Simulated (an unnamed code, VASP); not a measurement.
# TaC in two plane-wave programs

One calculation is typed for both programs; each brings its own data sets. How far apart do they land? The cell is taken from a series of runs on this material, whose earlier steps may have relaxed, scaled, displaced or heated it; both programs get it as it stands.

Program: the unnamed code. Level of theory: plane waves, with VASP 6.6.1 beside it; PBEsol. Results are calculated unless marked as measured.

## Step 1: The structure

Symmetry: I4/mmm, No. 139, tetragonal system. The conventional cell has a = 3.128 Å, b = 3.128 Å, c = 4.573 Å, α = 90.00°, β = 90.00°, γ = 90.00°. Nearest to C lie 6 Ta at 2.21 to 2.29 Å. Ta has 6 C at 2.21 to 2.29 Å nearest. Farther neighbours are not listed.

## Step 2: unnamed code: zone-centre phonons, PBEsol, pair 1

The unnamed code runs on its PAW soft_1 files.

Second derivatives magnify differences that forces hide, and they need a tight electronic threshold.

The input, input.yaml:

```yaml
crystal:
  lattice:
    - [0.0, 2.2119608758, 2.2863542566]
    - [2.2119608758, 0.0, 2.2863542566]
    - [2.2119608758, 2.2119608758, 0.0]
  atoms:
    - { symbol: C, position: [0.5, 0.5, 0.5] }
    - { symbol: Ta, position: [0.0, 0.0, 0.0] }
kpoints:
  mp_grid: { grid: [16, 16, 16] }
hamiltonian:
  xc: pbesol
  pseudopotentials: { kind: paw, paw: { folder: soft_1 }, xc_functional: pbe }
scf:
  occupations: { method: methfessel_paxton, width: 0.2 }
output:
  eigenvalues: true
phonons:
  method: dfpt
```

Started as:

```
$ dft run input.yaml --threads 4 --pin off --max-ram 10240MiB --backend cpu --events-out ev --progress --plain --runs-dir out
```

Numbers of over 12 decimals in the logs are rounded to 6 here.

The log of the run:

```text
zone centre: on kpoints.mp_grid the ground state, and the responses unless they are solved on pairs of k-points, stand on 621 of the mesh's 4096 k-points, reduced under 8 symmetry operations, with k and −k counted as one. Each operation leaves every solved displacement unchanged or reverses it
Engine: dft, x86_64-unknown-linux-gnu
Pseudopotentials: kind: paw
Pseudopotential: C, paw, valence charge 4, recommended cutoff 420 eV (normal), soft_1/C.paw
Pseudopotential: Ta, paw, valence charge 13, recommended cutoff 420 eV (normal), soft_1/Ta.paw
Functional definition: PBEsol
  exchange = pbesol_x
  correlation = pbesol_c
Crystal: 2 atoms, lattice volume = 22.373 Å³
Basis set: ecut = 420 eV, 427 PW (Γ), exchange–correlation on 48×48×48 points (8 copies of the dense FFT grid, shifted against one another)
Bands: 13, of which v1, the nominal top of the filled ones, is band 9 counted from 1 (8 counted from 0)
Symmetry: 16 space group operations
k-points: 621 of 4096 (irreducible under 8 space group operations)
Non-local potential: C, projectors of the file, l = 0: 2, l = 1: 2, l = 2: 1
Non-local potential: Ta, projectors of the file, l = 0: 3, l = 1: 2, l = 2: 2, l = 3: 1
PAW form: soft (Blöchl's): semilocal exchange-correlation on the pseudo side does not see the compensation charge
PAW frozen core: C, regenerated for the run's functional, and the local potential with it (the file was generated under x = pbe(κ = 0.804, μ = 0.219515), c = pbe(β = 0.066725))
PAW frozen core: Ta, regenerated for the run's functional, and the local potential with it (the file was generated under x = pbe(κ = 0.804, μ = 0.219515), c = pbe(β = 0.066725))
PAW one-centre angular grid: C, 110 points (default); XC on 64 Gauss nodes
PAW one-centre angular grid: Ta, 590 points (default); XC on 64 Gauss nodes
Initial density: superposition of atomic densities (chi_scale 0.1, normalization cell, long waves kept (reshape's long-wave potential 0.00 eV rms))
Initial wavefunctions: pseudopotential atomic-orbital guess
Functional: x = pbesol(κ = 0.804, μ = 0.123457), c = pbesol(β = 0.046)
SCF iter   1: F=—  HF=-10056.257101 eV  |F-HF|=—  |Δ(HF+E_count)|=         —  Δρ=1.01e-1  dr2=3.27e0  ethr=3.10e-3  ⟨swp⟩=5.0  Hψ=87393  notcnv=0
automatic band count: the SCF goes on with 17 bands, as 13 were too few: they end inside the smearing window of the response
preconditioner: auto → none  [metal: Δε(μ)=0.015 eV  Ē_g=15.057 eV  σ=0.200 eV  W_gap=0.06  n_scr=8 (ndim 8)  ℏωp=23.6 eV  f_vac=0.000  D(μ)=0.49/eV (n_scr^D=0)  sad-step TF]
SCF iter   2: F=—  HF=-10055.904919 eV  |F-HF|=—  |Δ(HF+E_count)|=   3.52e-1  S|Δr|=    0.00e0  Δρ=7.64e-2  dr2=1.88e0  ethr=3.10e-3  ⟨swp⟩=1.2  Hψ=15642  notcnv=0  defer=129
SCF iter   3: F=—  HF=-10055.448603 eV  |F-HF|=—  |Δ(HF+E_count)|=   4.56e-1  S|Δr|=    0.00e0  Δρ=1.94e-2  dr2=1.18e-1  ethr=3.10e-3  ⟨swp⟩=2.0  Hψ=14571  notcnv=0  defer=129
SCF iter   4: F=—  HF=-10055.418885 eV  |F-HF|=—  |Δ(HF+E_count)|=   2.97e-2  S|Δr|=    0.00e0  Δρ=7.03e-4  dr2=6.00e-5  ethr=6.94e-4  ⟨swp⟩=1.1  Hψ=15143  notcnv=0  defer=1567
SCF iter   5: F=—  HF=-10055.418916 eV  |F-HF|=—  |Δ(HF+E_count)|=   3.05e-5  S|Δr|=    0.00e0  Δρ=9.20e-5  dr2=6.55e-7  ethr=3.53e-7  ⟨swp⟩=2.1  Hψ=12562  notcnv=0  defer=1625
SCF iter   6: F=—  HF=-10055.418915 eV  |F-HF|=—  |Δ(HF+E_count)|=   2.26e-7  S|Δr|=    0.00e0  Δρ=1.59e-5  dr2=2.51e-8  ethr=3.85e-9  ⟨swp⟩=2.0  Hψ=13979  notcnv=0  defer=1705
SCF iter   7: F=—  HF=-10055.418915 eV  |F-HF|=—  |Δ(HF+E_count)|=  8.48e-10  S|Δr|=    0.00e0  Δρ=2.12e-6  dr2=6.81e-10  ethr=1.48e-10  ⟨swp⟩=2.9  Hψ=14188  notcnv=0  defer=1705
SCF iter   8: F=-10055.418915 eV  HF=-10055.418915 eV  |F-HF|=7.28e-12  |Δ(HF+E_count)|=  6.37e-11  S|Δr|=    0.00e0  Δρ=1.98e-7  dr2=4.69e-12  ethr=1.00e-12  ⟨swp⟩=9.4  Hψ=55502  notcnv=0
SCF 1 converged in 8 iterations: F = -10055.418915 eV  dr2 = 4.69e-12
  greatest PAW one-centre occupation: 0.999 electrons in one spin orbital (limit 2), on the Ta atom at site 1 (counted from 0), in its partial waves of l = 0
DFPT response loops at Γ: preconditioner auto → Kerker (q_TF=auto, 2.606 Å⁻¹) (partly filled bands, converged f_vac=0.000); β = 1.00, the filter's whole step (`scf.mixing.beta` (0.50) is not read by the response loops under this deck's `scf.mixing.preconditioner`; to damp them name `kerker` or `kerker_dos`, under which they read `scf.mixing.beta`, and type it under 1.00, their step now; both keys bind the ground state too); Broyden in place of MSR1
SCF converged after 8 iterations
Stability not checked: this state was not tested for a lower state beside it, because cold or Methfessel-Paxton smearing, or corrected tetrahedra, fill the levels in a way that the test cannot read (fill_not_monotonic; see scf.lower_state_search)
Free energy (F): -10055.418915 eV
Harris-Foulkes:  -10055.418915 eV  (|F-HF|=7.28e-12)
Internal energy: -10055.418928 eV  (E = F + TS)
E sigma→0 (E₀):  -10055.418918 eV
Entropy (-TS):   0.000013 eV (0.006 meV/atom)
Fermi energy:    19.493462 eV
--- Per-component energies (eV) ---
  E_band       = -72.115278
  E_kinetic    = 479.075383
  E_local      = -556.113491  (includes V_loc(G=0)·N_el)
  E_nonlocal   = 14.876522
  E_hartree    = 197.631270
  E_xc         = -366.477132
  E_vxc        = -292.554165  (∫ρ·V_xc dr)
  E_paw        = -8277.302362  (= ΣΔE_a)
  E_vpaw       = -112.662146  (= ΣTr[D̂ρ^β])
  E_aug_tail   = 0.000121  (compensation charges beyond the density's cutoff)
  E_ewald      = -1547.344051
  E_core_change = 0.234813  (= ΣΔE_core)
  E_smearing   = 0.000013  (= −TS)
  E_closure    = -0.000000  (closes the sum)
  Σ components = -10055.418915   (vs F -10055.418915, Δ=0.00e0)
--- Band table (eV; the first three rows and the last of 621) ---
  k-point 0: bands = [... 5 lower, 17.9225, 18.3097, 18.3097, 18.9304, 19.0986, 19.0986, 19.8631, 20.3586, ... 4 higher]
  k-point 1: bands = [... 5 lower, 17.5458, 17.8105, 18.0606, 18.6222, 18.7385, 19.4024, 20.7228, 21.1820, ... 4 higher]
  k-point 2: bands = [... 5 lower, 16.5526, 16.9610, 17.1734, 18.7794, 18.9064, 19.8021, 22.0321, 22.5335, ... 4 higher]
  k-point 620: bands = [... 5 lower, 14.6591, 15.0289, 17.9054, 17.9054, 22.0654, 23.5262, 23.5262, 25.9396, ... 4 higher]
--- Phonons (Γ-DFPT): 4 representative perturbations + reference, on 621 of 4096 k-points (Σ response iterations 12) ---
  k mesh reduced under 8 symmetry operations, with k and −k counted as one. Each operation leaves every solved displacement unchanged or reverses it
  ASR residual: 1.205e-4 → 0.000e0 eV/Å²; symmetrization residual: 5.140e-7 eV/Å²
  ASR residual per site (eV/Å²): 1.10e-4 1.20e-4
  Γ frequencies (cm⁻¹): 0.00 0.00 0.00 456.45 577.47 577.47
  non-analytic LO–TO correction: not included (Born effective charges unavailable; polar crystals: no LO–TO splitting at Γ)
```

Run time: 68 s. Hardware: 4 threads of Intel Xeon at 2.50GHz (Skylake/Cascade Lake), shared host; peak memory 0.85 GiB.

(Continued in part 2 of 3.)

[Lines on the potential files, build, host, timing and source positions are cut from VASP's logs without a mark.]

[Logs are printed without paths, hosts, clocks, repeated set-up lines and the standing remarks that a program may print on its own settings, such as how far it seeks lower states.]

[Hosts, paths, dates, database ids (printed as entryN), source tags and the programs' standing remarks are cut or masked in the printed files.]

[VASP runs that did not converge can be left out without a line of their own.]
